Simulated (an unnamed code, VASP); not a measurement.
# Na2S (Fm-3m): VASP beside the unnamed code, part 2 of 2

One calculation is typed for both programs; each brings its own data sets. How far apart do they land? Of the first pair: The structure shown is the start of the unnamed-code relaxation below; VASP solves that cell, so the two are compared at the walk's first step.

VASP 6.6.1 and the unnamed code.

So far: Starting point; the unnamed code: relaxation, PBE0 form with 28.1 % exact exchange; VASP: single point, PBE0 form with 28.1 % exact exchange, start cell, pair 1.

## (3) VASP: single point, PBE0 form with 28.1 % exact exchange, start cell, pair 1 (continued)

Level of this step: PBE0 form with an exact-exchange share of 0.281; plane waves and PAW (Na_pv, S) (VASP).

Numbers of over 12 decimals in the logs are rounded to 6 here.

OUTCAR, selected parts (step 3):

```text
ion  position               nearest neighbor table
   1  0.250  0.250  0.250-
   2  0.750  0.750  0.750-
   3  0.000  0.000  0.000-

  LATTYP: Found a face centered cubic cell.
 ALAT       =     6.5672405666

 Subroutine GETGRP returns: Found  6 space group operations
 (whereof  6 operations were pure point group operations)

The static configuration has the point symmetry C_3v.

 Found     16 irreducible k-points:

   k-points           NKPTS =     16   k-points in BZ     NKDIM =     45   number of bands    NBANDS=     16

   dimension x,y,z NGX =    30 NGY =   30 NGZ =   30
   dimension x,y,z NGXF=    60 NGYF=   60 NGZF=   60

   ENCUT  =  400.0 eV  29.40 Ry    5.42 a.u.   7.57  7.57  7.57*2*pi/ulx,y,z

   NELECT =      20.0000    total number of electrons

 k-points in reciprocal lattice and weights: Automatic mesh
   0.00000000  0.00000000  0.00000000       0.022
   0.33333333  0.00000000  0.00000000       0.089
   0.33333333  0.33333333  0.00000000       0.044
  -0.33333333  0.33333333  0.00000000       0.044
   0.00000000  0.00000000  0.20000000       0.044
   0.33333333  0.00000000  0.20000000       0.089
  -0.33333333  0.00000000  0.20000000       0.089
   0.33333333  0.33333333  0.20000000       0.044
  -0.33333333  0.33333333  0.20000000       0.089
[...]
-0.33333333  0.33333333  0.40000000       0.089
  -0.33333333 -0.33333333  0.40000000       0.044

  exchange ACFDT corr.  =         0.00000000  see jH, gK, PRB 81, 115126

 average (electrostatic) potential at core
       1 -40.4531       2 -40.4531       3 -84.1759

 E-fermi :  -1.0569

 k-point     1 :       0.0000    0.0000    0.0000
  band No.  band energies     occupation
    ...
      6     -25.9722      2.00000
      7     -12.4552      2.00000
      8      -1.1236      2.00000
      9      -1.1229      2.00000
     10      -1.0998      2.00000
     11       3.2357      0.00000
     12       8.7576      0.00000
     13       8.7594      0.00000
     14       8.7595      0.00000
     15      10.4584      0.00000
    ...

 k-point     2 :       0.3333    0.0000    0.0000
  band No.  band energies     occupation
    ...
      6     -25.9852      2.00000
      7     -12.2573      2.00000
      8      -2.5535      2.00000
      9      -1.2343      2.00000
     10      -1.2214      2.00000
     11       5.1875      0.00000
     12       7.6889      0.00000
     13       8.3587      0.00000
     14       8.3647      0.00000
     15      10.8788      0.00000
    ...

 k-point     3 :       0.3333    0.3333    0.0000
  band No.  band energies     occupation
    ...
      6     -25.9678      2.00000
      7     -12.1940      2.00000
      8      -2.4455      2.00000
      9      -1.5177      2.00000
     10      -1.5035      2.00000
     11       4.9208      0.00000
     12       7.3238      0.00000
     13       8.2797      0.00000
     14      10.0948      0.00000
     15      10.0952      0.00000
    ...

  Total       -0.3967087     -0.3967087     -0.3967087      0.0012748      0.0012748      0.0012748
  in kB       -8.9762208     -8.9762208     -8.9762207      0.0288455      0.0288455      0.0288455
  external PRESSURE =      -8.9762207 kB  Pullay stress =       0.0000000 kB

  energy-cutoff  :      400.00
  volume of cell :       70.81
      direct lattice vectors                 reciprocal lattice vectors
     0.000000000  3.283620283  3.283620283    -0.152270956  0.152270956  0.152270956
     3.283620283  0.000000000  3.283620283     0.152270956 -0.152270956  0.152270956
     3.283620284  3.283620284  0.000000000     0.152270956  0.152270956 -0.152270956

 POSITION                                       TOTAL-FORCE (eV/Angst)
 -----------------------------------------------------------------------------------
      1.64200      1.64200      1.64200        -0.001085     -0.001085     -0.001085
      4.92500      4.92500      4.92500         0.001407      0.001407      0.001407
      0.00000      0.00000      0.00000        -0.000322     -0.000322     -0.000322
 -----------------------------------------------------------------------------------
    total drift:                               -0.000021     -0.000021     -0.000023

  FREE ENERGIE OF THE ION-ELECTRON SYSTEM (eV)
  ---------------------------------------------------
  free  energy   TOTEN  =       -12.7201969863 eV

  energy  without entropy=      -12.7201969863  energy(sigma->0) =      -12.72019699

 total charge
# of ion       s       p       d       tot
------------------------------------------
    1        0.060   5.993   0.000   6.053
    2        0.060   5.993   0.000   6.053
    3        1.300   2.450   0.000   3.750
--------------------------------------------------
tot          1.421  14.436   0.000  15.856

[... 3 further parts left out ...]
```

The k-mesh is coarse for unscreened exact exchange, which converges slowly with it.

## (4) Differences

Known differences besides the potentials themselves: exact exchange at q = 0 is treated differently, which shows on coarse meshes; VASP keeps PBE cores, the unnamed code makes them for the functional; fixed occupations in the unnamed code, narrow Gaussian smearing in VASP; the data sets hold 24 valence electrons in the unnamed code (on its default PAW (the set named soft_2) files) and 20 in VASP; the cutoff is 420 eV in the unnamed code and 400 eV in VASP; VASP takes a coarser grid for exact exchange (PRECFOCK = Fast). Total energies have different zeros and are not compared.

The largest component of a force difference here is 2 meV/Å.

## (5) the unnamed code: relaxation, PBE0 form with 28.1 % exact exchange

This run makes the geometry at which the two programs are then compared.

The structure compared here is the end of the unnamed-code relaxation.

This is the run of step 2 again, met here at its other cell.

## (6) VASP: single point, PBE0 form with 28.1 % exact exchange, relaxed atoms in a fixed cell, pair 2

The same cell, functional and mesh now go to VASP, with its own data sets.

The run reads the wave functions of an earlier VASP run, which isn't shown here.

INCAR reads:

```
SYSTEM = Na2S
PREC = Accurate
ENCUT = 400
EDIFF = 1E-06
NELM = 100
ISMEAR = 0
SIGMA = 0.01
LREAL = .FALSE.
ALGO = Normal
LHFCALC = .TRUE.
AEXX = 0.281
GGA = PE
LASPH = .TRUE.
NBANDS = 16
PRECFOCK = Fast
LORBIT = 11
LWAVE = .FALSE.
LCHARG = .FALSE.
KPAR = 4
ISIF = 2
```

POSCAR reads:

```
Na2S
1.0
   -0.0000000002      3.2836202834      3.2836202837
    3.2836202834     -0.0000000002      3.2836202837
    3.2836202836      3.2836202836      0.0000000003
Na S
2 1
Direct
    0.2500000000      0.2500000000      0.2500000000
    0.7500000000      0.7500000000      0.7500000000
    0.0000000000      0.0000000000      0.0000000000
```

KPOINTS reads:

```
Automatic mesh
0
Gamma
3 3 5
0 0 0
```

The projector-augmented-wave data sets are Na_pv and S (PBE family, release 64).

Started as:

```
$ mpirun -np 4 vasp_std
```

Log:

```text
[banner, memory and clock lines left out]
running    4 mpi-ranks, on    1 nodes
[...]
LDA part: xc-table for (Slater+PW92), standard interpolation
 [... a notice as in an earlier step ...]

 found WAVECAR, reading the header
 POSCAR, INCAR and KPOINTS ok, starting setup
[...]
reading WAVECAR
 the WAVECAR file was read successfully
 initial charge from wavefunction
 entering main loop
       N       E                     dE             d eps       ncg     rms          rms(c)
DAV:   1    -0.127167809613E+02   -0.12717E+02   -0.27215E-01   512   0.504E+00    0.984E-01
DAV:   2    -0.127211980562E+02   -0.44171E-02   -0.24533E-02   584   0.213E+00    0.816E-01
DAV:   3    -0.127204250364E+02    0.77302E-03   -0.19947E-03   664   0.690E-01    0.508E-01
DAV:   4    -0.127202423819E+02    0.18265E-03   -0.29649E-04   672   0.235E-01    0.292E-01
DAV:   5    -0.127202065363E+02    0.35846E-04   -0.62883E-05   640   0.851E-02    0.161E-01
DAV:   6    -0.127201994370E+02    0.70993E-05   -0.12357E-05   552   0.329E-02    0.843E-02
DAV:   7    -0.127201984640E+02    0.97298E-06   -0.33896E-06   528   0.155E-02
   1 F= -.12720198E+02 E0= -.12720198E+02  d E =-.153177E-11
```

OUTCAR, selected parts (step 6):

```text
  Total       -0.3967213     -0.3967213     -0.3967213      0.0000000      0.0000000      0.0000000
  in kB       -8.9765053     -8.9765053     -8.9765053      0.0000000      0.0000000      0.0000000
  external PRESSURE =      -8.9765053 kB  Pullay stress =       0.0000000 kB

 POSITION                                       TOTAL-FORCE (eV/Angst)
 -----------------------------------------------------------------------------------
      1.64181      1.64181      1.64181        -0.000000     -0.000000     -0.000000
      4.92543      4.92543      4.92543         0.000000      0.000000      0.000000
      0.00000      0.00000      0.00000         0.000000     -0.000000     -0.000000
 -----------------------------------------------------------------------------------
    total drift:                                0.000001     -0.000000      0.000001

  FREE ENERGIE OF THE ION-ELECTRON SYSTEM (eV)
  ---------------------------------------------------
  free  energy   TOTEN  =       -12.7201984640 eV

  energy  without entropy=      -12.7201984640  energy(sigma->0) =      -12.72019846

[... 1 part as in an earlier step ...]

[... 2 further parts left out ...]
[key lines of the parts left out:]
E-fermi :  -1.0569
```

The run ends at a pressure of -0.90 GPa.

## (7) Side by side

What differs besides the data sets and the points named for the pairs above, as far as they apply: the data sets hold 24 valence electrons in the unnamed code (on its default PAW (the set named soft_2) files) and 20 in VASP. Total energies have different zeros and are not compared.

Compared:

```csv
quantity,unnamed code,VASP,difference
gap on the k mesh (eV),4.324,4.335,-0.011
```

A gap on the mesh is an upper bound, since the band edges may lie between its points.

## (8) Summary of results

| Quantity | Value |
| --- | --- |
| r.m.s. force difference (single point, PBE0 form with 28.1 % exact exchange, start cell, pair 1) | 1.1 meV/Å |
| difference in gap on the k mesh (single point, PBE0 form with 28.1 % exact exchange, relaxed atoms in a fixed cell, pair 2) | -0.011 eV |

**Reading.** The difference in gap on the k mesh is -0.011 eV (single point, PBE0 form with 28.1 % exact exchange, relaxed atoms in a fixed cell, pair 2), within the 0.08 eV picked in this series as the mark of a large difference. The data sets hold unlike numbers of valence electrons (24 in the unnamed code and 20 in VASP), so part of the differences may come from the potentials. How closely two codes agree says nothing of how well the functional describes the real material.

[Lines on the potential files, build, host, timing and source positions are cut from VASP's logs without a mark.]

[Logs are printed without paths, hosts, clocks, repeated set-up lines and the standing remarks that a program may print on its own settings, such as how far it seeks lower states.]

[Hosts, paths, dates, database ids (printed as entryN), source tags and the programs' standing remarks are cut or masked in the printed files.]

[VASP runs that did not converge can be left out without a line of their own.]
